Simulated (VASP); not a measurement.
# Driving VASP from ASE on BP

Do ASE scripts that read BP from different structure formats give one answer, and do several routes find one equilibrium volume? All runs use LDA. Left out of this account: 1 further run (self-consistent run: a reference on another mesh). The start is a cell from a database of measured crystal structures.

Program: VASP 6.6.1. Level of theory: LDA; plane waves and PAW (B, P). Results are calculated unless marked as measured.

## 1. The starting structure

The structure is cubic, space group F-43m (No. 216). The conventional cell has a = 4.538 Å, b = 4.538 Å, c = 4.538 Å, α = 90.00°, β = 90.00°, γ = 90.00°. Nearest to B lie 4 P at 1.97 Å. Nearest to P lie 4 B at 1.97 Å. Farther neighbours are not listed.

Coordinates:

```cif
data_structure
_symmetry_space_group_name_H-M 'F-43m'
_symmetry_Int_Tables_number 216
_cell_length_a 4.5380
_cell_length_b 4.5380
_cell_length_c 4.5380
_cell_angle_alpha 90.000
_cell_angle_beta 90.000
_cell_angle_gamma 90.000
_cell_volume 93.45
loop_
_atom_site_label
_atom_site_type_symbol
_atom_site_symmetry_multiplicity
_atom_site_Wyckoff_symbol
_atom_site_fract_x
_atom_site_fract_y
_atom_site_fract_z
_atom_site_occupancy
B1 B 4 a 0.00000 0.00000 0.00000 1
P1 P 4 d 0.25000 0.25000 0.75000 1
```

## 2. Self-consistent run (LDA, through ASE)

A single point through ASE, with the structure read from a POSCAR.

Contents of run.py:

```python
import numpy as np
from ase.calculators.vasp import Vasp
from ase.io import read
from ase.dft.bandgap import bandgap

atoms = read('structure.vasp')

calc = Vasp(
    xc='lda',
    pp='LDA',
    prec='Accurate',
    encut=420,
    ediff=1e-06,
    nelm=100,
    ismear=-1,
    sigma=0.05,
    lreal=False,
    algo='Normal',
    nbands=10,
    lorbit=11,
    lwave=False,
    lcharg=False,
    kpar=2,
    isif=2,
    pp_version='64',
    setups={'B': '', 'P': ''},
    kpts=(9, 9, 9),
    gamma=True,
    txt='vasp.out',
)
atoms.calc = calc

print("energy (eV):", round(atoms.get_potential_energy(), 6))
print("Fermi level (eV):", round(calc.get_fermi_level(), 4))
print("forces (eV/A):")
print(np.round(atoms.get_forces(), 4))
print("stress (GPa, Voigt, tension positive):", np.round(atoms.get_stress() * 160.21766, 3))
gap, p1, p2 = bandgap(calc, direct=False)
print("gap on the mesh (eV):", round(gap, 4))
```

Contents of structure.vasp:

```
BP
1.0
    0.0000000000      2.2690000000      2.2690000000
    2.2690000000      0.0000000000      2.2690000000
    2.2690000000      2.2690000000      0.0000000000
B P
1 1
Direct
    0.0000000000      0.0000000000      0.0000000000
    0.2500000000      0.2500000000      0.2500000000
```

The projector-augmented-wave data sets are B and P (LDA family, release 64).

The run is started by

```
$ export ASE_VASP_COMMAND="mpirun -np 2 vasp_std"
$ python run.py
```

Output:

```text
energy (eV): -14.386109
Fermi level (eV): 7.9909
forces (eV/A):
[[-0. -0. -0.]
 [ 0.  0.  0.]]
stress (GPa, Voigt, tension positive): [ 5.278  5.278  5.278 -0.    -0.     0.   ]
gap on the mesh (eV): 1.2068
```

Wall time 3.6 s (2 MPI ranks of AMD EPYC 9R45, shared host); peak memory 0.2 GiB.

Lines that name or quote the potential files are left out of all logs, and their timing lines are given in words.

The INCAR that ASE wrote:

```
ENCUT = 420.000000
SIGMA = 0.050000
EDIFF = 1.00e-06
ALGO = Normal
PREC = Accurate
ISIF = 2
ISMEAR = -1
KPAR = 2
LORBIT = 11
NBANDS = 10
NELM = 100
LCHARG = .FALSE.
LWAVE = .FALSE.
LREAL = .FALSE.
```

The KPOINTS that ASE wrote:

```
KPOINTS created by Atomic Simulation Environment
0
Gamma
9 9 9
0 0 0
```

VASP's own log, vasp.out:

```text
[banner, memory and clock lines left out]
running    2 mpi-ranks, on    1 nodes
 distrk:  each k-point on    1 cores,    2 groups
 distr:  one band on    1 cores,    1 groups

 POSCAR found type information on POSCAR B P
 POSCAR found :  2 types and       2 ions
 LDA part: xc-table for (Slater(with rela. corr.)+CA(PZ))
 , standard interpolation
 POSCAR, INCAR and KPOINTS ok, starting setup
 FFT: planning ... GRIDC
 FFT: planning ... GRID_SOFT
 FFT: planning ... GRID
 WAVECAR not read
 entering main loop
       N       E                     dE             d eps       ncg     rms          rms(c)
DAV:   1     0.559936840768E+01    0.55994E+01   -0.35789E+03   708   0.604E+02
DAV:   2    -0.146754729069E+02   -0.20275E+02   -0.19180E+02  1002   0.103E+02
DAV:   3    -0.152090719024E+02   -0.53360E+00   -0.53274E+00   862   0.153E+01
DAV:   4    -0.152111896365E+02   -0.21177E-02   -0.21173E-02   852   0.113E+00
DAV:   5    -0.152112012954E+02   -0.11659E-04   -0.11658E-04   874   0.779E-02    0.734E+00
DAV:   6    -0.145108668268E+02    0.70033E+00   -0.16751E+00   772   0.592E+00    0.389E+00
DAV:   7    -0.143988559779E+02    0.11201E+00   -0.25800E-01   896   0.271E+00    0.127E+00
DAV:   8    -0.143860829754E+02    0.12773E-01   -0.34103E-02   820   0.101E+00    0.229E-01
DAV:   9    -0.143861098543E+02   -0.26879E-04   -0.73239E-04   800   0.201E-01    0.150E-01
DAV:  10    -0.143861069274E+02    0.29269E-05   -0.14041E-04   796   0.703E-02    0.330E-02
DAV:  11    -0.143861090869E+02   -0.21595E-05   -0.57671E-06   892   0.133E-02    0.363E-02
DAV:  12    -0.143861086968E+02    0.39013E-06   -0.20166E-06   446   0.641E-03
   1 F= -.14386109E+02 E0= -.14386109E+02  d E =-.924769E-07
```

OUTCAR, selected parts (step 2):

```text
ion  position               nearest neighbor table
   1  0.000  0.000  0.000-   2 1.97   2 1.97   2 1.97   2 1.97
   2  0.250  0.250  0.250-   1 1.97   1 1.97   1 1.97   1 1.97

  LATTYP: Found a face centered cubic cell.
 ALAT       =     4.5380000000

 Subroutine GETGRP returns: Found 24 space group operations
 (whereof 24 operations were pure point group operations)

The static configuration has the point symmetry T_d .

 Found     35 irreducible k-points:

   k-points           NKPTS =     35   k-points in BZ     NKDIM =     35   number of bands    NBANDS=     10

   dimension x,y,z NGX =    24 NGY =   24 NGZ =   24
   dimension x,y,z NGXF=    48 NGYF=   48 NGZF=   48

   ENCUT  =  420.0 eV  30.87 Ry    5.56 a.u.   5.36  5.36  5.36*2*pi/ulx,y,z

   NELECT =       8.0000    total number of electrons

 k-points in reciprocal lattice and weights: KPOINTS created by Atomic Simulation Env
   0.00000000  0.00000000  0.00000000       0.001
   0.11111111  0.00000000  0.00000000       0.011
   0.22222222  0.00000000  0.00000000       0.011
   0.33333333  0.00000000  0.00000000       0.011
   0.44444444  0.00000000  0.00000000       0.011
   0.11111111  0.11111111  0.00000000       0.008
   0.22222222  0.11111111  0.00000000       0.033
   0.33333333  0.11111111  0.00000000       0.033
   0.44444444  0.11111111  0.00000000       0.033
[...]
-0.33333333  0.44444444  0.11111111       0.033
  -0.33333333  0.44444444  0.22222222       0.033

 average (electrostatic) potential at core
       1 -30.0027       2 -82.2675

 E-fermi :   7.9909

 k-point     1 :       0.0000    0.0000    0.0000
  band No.  band energies     occupation
      1      -7.9838      2.00000
      2       7.4066      1.99998
      3       7.4066      1.99998
      4       7.4066      1.99998
      5      10.7848      0.00000
      6      10.7848      0.00000
      7      10.7849      0.00000
      8      14.7755      0.00000
      9      18.6629      0.00000
    ...

 k-point     2 :       0.1111    0.0000    0.0000
  band No.  band energies     occupation
      1      -7.7618      2.00000
      2       5.8755      2.00000
      3       7.0554      2.00000
      4       7.0554      2.00000
      5      11.2592      0.00000
      6      11.2705      0.00000
      7      11.2705      0.00000
      8      15.3919      0.00000
      9      18.7630      0.00000
    ...

 k-point     3 :       0.2222    0.0000    0.0000
  band No.  band energies     occupation
      1      -7.1065      2.00000
      2       3.2480      2.00000
      3       6.4363      2.00000
      4       6.4363      2.00000
      5      11.4079      0.00000
      6      12.0262      0.00000
      7      12.0262      0.00000
      8      16.6328      0.00000
      9      18.2528      0.00000
    ...

  Total       -0.7696274     -0.7696274     -0.7696274      0.0000000     -0.0000000      0.0000000
  in kB      -52.7785681    -52.7785681    -52.7785681      0.0000000     -0.0000000      0.0000000
  external PRESSURE =     -52.7785681 kB  Pullay stress =       0.0000000 kB

  energy-cutoff  :      420.00
  volume of cell :       23.36
      direct lattice vectors                 reciprocal lattice vectors
     0.000000000  2.269000000  2.269000000    -0.220361393  0.220361393  0.220361393
     2.269000000  0.000000000  2.269000000     0.220361393 -0.220361393  0.220361393
     2.269000000  2.269000000  0.000000000     0.220361393  0.220361393 -0.220361393

 POSITION                                       TOTAL-FORCE (eV/Angst)
 -----------------------------------------------------------------------------------
      0.00000      0.00000      0.00000        -0.000000     -0.000000     -0.000000
      1.13450      1.13450      1.13450         0.000000      0.000000      0.000000
 -----------------------------------------------------------------------------------
    total drift:                                0.000000      0.000000      0.000000

  FREE ENERGIE OF THE ION-ELECTRON SYSTEM (eV)
  ---------------------------------------------------
  free  energy   TOTEN  =       -14.3861086968 eV

  energy  without entropy=      -14.3861086043  energy(sigma->0) =      -14.38610865

 total charge
# of ion       s       p       d       tot
------------------------------------------
    1        0.661   1.280   0.000   1.941
    2        0.994   1.581   0.000   2.575
--------------------------------------------------
tot          1.655   2.861   0.000   4.516

[... 3 further parts left out ...]
```

The gap is read on the k-mesh alone, so it is an upper bound where the band edges lie off the mesh. At this level the cell is under a tension of 5.3 GPa, so at these settings it is away from equilibrium.

Numbers from this step:

| Quantity | Value |
| --- | --- |
| SCF cycles | 12 |
| electrons | 8 |
| bands | 10 |
| irreducible k-points | 35 |
| symmetry operations | 24 |
| free energy (TOTEN) | -14.39 eV |
| Fermi energy | 7.991 eV |
| pressure | -5.278 GPa |
| metallic | no |
| valence top at k | 0, 0, 0 |
| conduction bottom at k | 0.4444, 0.4444, 0 |
| least direct gap at k | 0, 0, 0 |
| gap on the k-mesh | 1.207 eV |
| least direct gap on the k-mesh | 3.378 eV |

The pressure is -5.28 GPa and the largest force 0.000 eV/Å, so the cell is not at a minimum at these settings.

## 3. Self-consistent run (LDA, through ASE), try 2

System of this step: BP. The structure is cubic, space group F-43m (No. 216). Conventional cell: a = 4.538 Å, b = 4.538 Å, c = 4.538 Å, α = 90.00°, β = 90.00°, γ = 90.00°. Nearest to B lie 4 P at 1.97 Å. Nearest to P lie 4 B at 1.97 Å. Farther neighbours are not listed.

The single point through ASE, with the structure read from a CIF with its space group. The file expands to the conventional cell of 8 atoms, on a 5×5×5 mesh.

Edit run.py of step 2 so:

```diff
@@ -5,3 +5,3 @@
 
-atoms = read('structure.vasp')
+atoms = read('BP.cif')
 
@@ -18,3 +18,3 @@
     algo='Normal',
-    nbands=10,
+    nbands=24,
     lorbit=11,
@@ -26,3 +26,3 @@
     setups={'B': '', 'P': ''},
-    kpts=(9, 9, 9),
+    kpts=(5, 5, 5),
     gamma=True,
```

Contents of BP.cif:

```cif
data_BP
_cell_length_a 4.53800000
_cell_length_b 4.53800000
_cell_length_c 4.53800000
_cell_angle_alpha 90.00000000
_cell_angle_beta 90.00000000
_cell_angle_gamma 90.00000000
_space_group_name_H-M_alt 'F-43m'
_space_group_name_Hall 'F -4 2 3'
_space_group_IT_number 216
loop_
_space_group_symop_operation_xyz
'x,y,z'
'y,-x,-z'
'-x,-y,z'
'-y,x,-z'
'x,-y,-z'
'y,x,z'
'-x,y,-z'
'-y,-x,z'
'z,x,y'
'-z,y,-x'
'z,-x,-y'
'-z,-y,x'
'-z,x,-y'
'z,y,x'
'-z,-x,y'
'z,-y,-x'
'y,z,x'
'-x,-z,y'
'-y,z,-x'
'x,-z,-y'
'-y,-z,x'
'x,z,y'
'y,-z,-x'
'-x,z,-y'
'x,y+1/2,z+1/2'
'y,-x+1/2,-z+1/2'
'-x,-y+1/2,z+1/2'
'-y,x+1/2,-z+1/2'
'x,-y+1/2,-z+1/2'
'y,x+1/2,z+1/2'
'-x,y+1/2,-z+1/2'
'-y,-x+1/2,z+1/2'
'z,x+1/2,y+1/2'
'-z,y+1/2,-x+1/2'
'z,-x+1/2,-y+1/2'
'-z,-y+1/2,x+1/2'
'-z,x+1/2,-y+1/2'
'z,y+1/2,x+1/2'
'-z,-x+1/2,y+1/2'
'z,-y+1/2,-x+1/2'
'y,z+1/2,x+1/2'
'-x,-z+1/2,y+1/2'
'-y,z+1/2,-x+1/2'
'x,-z+1/2,-y+1/2'
'-y,-z+1/2,x+1/2'
'x,z+1/2,y+1/2'
'y,-z+1/2,-x+1/2'
'-x,z+1/2,-y+1/2'
'x+1/2,y,z+1/2'
'y+1/2,-x,-z+1/2'
'-x+1/2,-y,z+1/2'
'-y+1/2,x,-z+1/2'
'x+1/2,-y,-z+1/2'
'y+1/2,x,z+1/2'
'-x+1/2,y,-z+1/2'
'-y+1/2,-x,z+1/2'
'z+1/2,x,y+1/2'
'-z+1/2,y,-x+1/2'
'z+1/2,-x,-y+1/2'
'-z+1/2,-y,x+1/2'
'-z+1/2,x,-y+1/2'
'z+1/2,y,x+1/2'
'-z+1/2,-x,y+1/2'
'z+1/2,-y,-x+1/2'
'y+1/2,z,x+1/2'
'-x+1/2,-z,y+1/2'
'-y+1/2,z,-x+1/2'
'x+1/2,-z,-y+1/2'
'-y+1/2,-z,x+1/2'
'x+1/2,z,y+1/2'
'y+1/2,-z,-x+1/2'
'-x+1/2,z,-y+1/2'
'x+1/2,y+1/2,z'
'y+1/2,-x+1/2,-z'
'-x+1/2,-y+1/2,z'
'-y+1/2,x+1/2,-z'
'x+1/2,-y+1/2,-z'
'y+1/2,x+1/2,z'
'-x+1/2,y+1/2,-z'
'-y+1/2,-x+1/2,z'
'z+1/2,x+1/2,y'
'-z+1/2,y+1/2,-x'
'z+1/2,-x+1/2,-y'
'-z+1/2,-y+1/2,x'
'-z+1/2,x+1/2,-y'
'z+1/2,y+1/2,x'
'-z+1/2,-x+1/2,y'
'z+1/2,-y+1/2,-x'
'y+1/2,z+1/2,x'
'-x+1/2,-z+1/2,y'
'-y+1/2,z+1/2,-x'
'x+1/2,-z+1/2,-y'
'-y+1/2,-z+1/2,x'
'x+1/2,z+1/2,y'
'y+1/2,-z+1/2,-x'
'-x+1/2,z+1/2,-y'
loop_
_atom_site_label
_atom_site_type_symbol
_atom_site_symmetry_multiplicity
_atom_site_Wyckoff_symbol
_atom_site_fract_x
_atom_site_fract_y
_atom_site_fract_z
_atom_site_occupancy
B1 B 4 a 0.0000000000 0.0000000000 0.0000000000 1
P1 P 4 d 0.2500000000 0.2500000000 0.7500000000 1
```

Output:

```text
energy (eV): -57.545245
Fermi level (eV): 7.982
forces (eV/A):
[[ 0. -0.  0.]
 [ 0.  0.  0.]
 [ 0.  0.  0.]
 [ 0.  0.  0.]
 [-0.  0. -0.]
 [ 0.  0. -0.]
 [-0. -0. -0.]
 [ 0. -0.  0.]]
stress (GPa, Voigt, tension positive): [ 5.278  5.278  5.278 -0.    -0.    -0.   ]
gap on the mesh (eV): 1.1874
```

The job ended after 5.2 s (2 MPI ranks; peak memory 0.24 GiB).

The INCAR that ASE wrote:

```
ENCUT = 420.000000
SIGMA = 0.050000
EDIFF = 1.00e-06
ALGO = Normal
PREC = Accurate
ISIF = 2
ISMEAR = -1
KPAR = 2
LORBIT = 11
NBANDS = 24
NELM = 100
LCHARG = .FALSE.
LWAVE = .FALSE.
LREAL = .FALSE.
```

ASE turned this into the KPOINTS:

```
KPOINTS created by Atomic Simulation Environment
0
Gamma
5 5 5
0 0 0
```

VASP's own log, vasp.out:

```text
[banner, memory and clock lines left out]
running    2 mpi-ranks, on    1 nodes
 distrk:  each k-point on    1 cores,    2 groups
 distr:  one band on    1 cores,    1 groups

 POSCAR found type information on POSCAR B P
 POSCAR found :  2 types and       8 ions
 LDA part: xc-table for (Slater(with rela. corr.)+CA(PZ))
 , standard interpolation
 POSCAR, INCAR and KPOINTS ok, starting setup
 FFT: planning ... GRIDC
 FFT: planning ... GRID_SOFT
 FFT: planning ... GRID
 WAVECAR not read
 entering main loop
       N       E                     dE             d eps       ncg     rms          rms(c)
DAV:   1     0.704919921123E+02    0.70492E+02   -0.12693E+04   480   0.101E+03
DAV:   2    -0.556451213022E+02   -0.12614E+03   -0.11867E+03   672   0.183E+02
DAV:   3    -0.607825128449E+02   -0.51374E+01   -0.50962E+01   608   0.365E+01
DAV:   4    -0.608439585778E+02   -0.61446E-01   -0.61378E-01   624   0.471E+00
DAV:   5    -0.608453486286E+02   -0.13901E-02   -0.13895E-02   632   0.579E-01    0.147E+01
DAV:   6    -0.580390171273E+02    0.28063E+01   -0.49352E+00   560   0.988E+00    0.789E+00
DAV:   7    -0.575912210088E+02    0.44780E+00   -0.99659E-01   656   0.451E+00    0.232E+00
DAV:   8    -0.575452326144E+02    0.45988E-01   -0.10843E-01   600   0.163E+00    0.468E-01
DAV:   9    -0.575452260419E+02    0.65725E-05   -0.44551E-03   600   0.360E-01    0.214E-01
DAV:  10    -0.575452328962E+02   -0.68544E-05   -0.40128E-04   592   0.978E-02    0.461E-02
DAV:  11    -0.575452492104E+02   -0.16314E-04   -0.46041E-05   640   0.343E-02    0.638E-02
DAV:  12    -0.575452458415E+02    0.33689E-05   -0.89095E-06   584   0.129E-02    0.873E-03
DAV:  13    -0.575452457657E+02    0.75835E-07   -0.20228E-06   432   0.612E-03
   1 F= -.57545246E+02 E0= -.57545245E+02  d E =-.637495E-06
```

OUTCAR, selected parts (step 3):

```text
  LATTYP: Found a simple cubic cell.
 ALAT       =     4.5380000000

The static configuration has the point symmetry T_d .

 Found     10 irreducible k-points:

   k-points           NKPTS =     10   k-points in BZ     NKDIM =     10   number of bands    NBANDS=     24

   dimension x,y,z NGX =    30 NGY =   30 NGZ =   30
   dimension x,y,z NGXF=    60 NGYF=   60 NGZF=   60

   ENCUT  =  420.0 eV  30.87 Ry    5.56 a.u.   7.58  7.58  7.58*2*pi/ulx,y,z

   NELECT =      32.0000    total number of electrons

 E-fermi :   7.9820

 k-point     1 :       0.0000    0.0000    0.0000
  band No.  band energies     occupation
    ...
     12       3.3006      2.00000
     13       3.3006      2.00000
     14       7.4065      1.99998
     15       7.4065      1.99998
     16       7.4065      1.99998
     17       8.7074      0.00000
     18       8.7074      0.00000
     19       8.7074      0.00000
     20       8.9575      0.00000
     21       8.9575      0.00000
    ...

 k-point     2 :       0.2000    0.0000    0.0000
  band No.  band energies     occupation
    ...
     12       3.5265      2.00000
     13       3.5265      2.00000
     14       6.5646      2.00000
     15       6.5646      2.00000
     16       6.6351      2.00000
     17       8.5939      0.00001
     18       9.6854      0.00000
     19       9.7551      0.00000
     20       9.7551      0.00000
     21      10.1175      0.00000
    ...

  Total       -3.0787403     -3.0787403     -3.0787403      0.0000000      0.0000000      0.0000000
  in kB      -52.7825255    -52.7825255    -52.7825255      0.0000000      0.0000000      0.0000000
  external PRESSURE =     -52.7825255 kB  Pullay stress =       0.0000000 kB

  energy-cutoff  :      420.00
  volume of cell :       93.45
      direct lattice vectors                 reciprocal lattice vectors
     4.538000000  0.000000000  0.000000000     0.220361393  0.000000000  0.000000000
     0.000000000  4.538000000  0.000000000     0.000000000  0.220361393  0.000000000
     0.000000000  0.000000000  4.538000000     0.000000000  0.000000000  0.220361393

 POSITION                                       TOTAL-FORCE (eV/Angst)
 -----------------------------------------------------------------------------------
      0.00000      0.00000      0.00000         0.000000     -0.000000      0.000000
      0.00000      2.26900      2.26900         0.000000      0.000000      0.000000
      2.26900      0.00000      2.26900         0.000000      0.000000      0.000000
      2.26900      2.26900      0.00000         0.000000      0.000000      0.000000
      1.13450      1.13450      3.40350        -0.000000      0.000000     -0.000000
      1.13450      3.40350      1.13450         0.000000      0.000000     -0.000000
      3.40350      3.40350      3.40350        -0.000000     -0.000000     -0.000000
      3.40350      1.13450      1.13450         0.000000     -0.000000      0.000000
 -----------------------------------------------------------------------------------
    total drift:                                0.000000      0.000000     -0.000000

  FREE ENERGIE OF THE ION-ELECTRON SYSTEM (eV)
  ---------------------------------------------------
  free  energy   TOTEN  =       -57.5452457657 eV

  energy  without entropy=      -57.5452451282  energy(sigma->0) =      -57.54524545

 total charge
# of ion       s       p       d       tot
------------------------------------------
    1        0.661   1.280   0.000   1.941
    2        0.661   1.280   0.000   1.941
    3        0.661   1.280   0.000   1.941
    4        0.661   1.280   0.000   1.941
    5        0.994   1.581   0.000   2.575
    6        0.994   1.581   0.000   2.575
    7        0.994   1.581   0.000   2.575
    8        0.994   1.581   0.000   2.575
--------------------------------------------------
tot          6.620  11.445   0.000  18.066

[... 1 part as in an earlier step ...]

[... 7 further parts left out ...]
```

This step gave:

| Quantity | Value |
| --- | --- |
| SCF cycles | 13 |
| electrons | 32 |
| bands | 24 |
| irreducible k-points | 10 |
| free energy (TOTEN) | -57.5452 eV |
| Fermi energy | 7.982 eV |
| conduction bottom at k | 0.2, 0, 0 |
| gap on the k-mesh | 1.187 eV |
| least direct gap on the k-mesh | 1.301 eV |

The energy lies -0.10 meV an atom from the first script, since this cell and mesh sample the zone at other points.

(Continued in part 2 of 3.)

[Lines on the potential files, build, host, timing and source positions are cut from VASP's logs without a mark.]

[Logs are printed without paths, hosts, clocks, repeated set-up lines and the standing remarks that a program may print on its own settings, such as how far it seeks lower states.]

[Hosts, paths, dates, database ids (printed as entryN), source tags and the programs' standing remarks are cut or masked in the printed files.]

[A measured line is paired with the nearest computed mode of its activity, which favours agreement.]

[In band tables of VASP the shares of atoms and orbitals are scaled to a sum of 1 inside the atoms' spheres.]
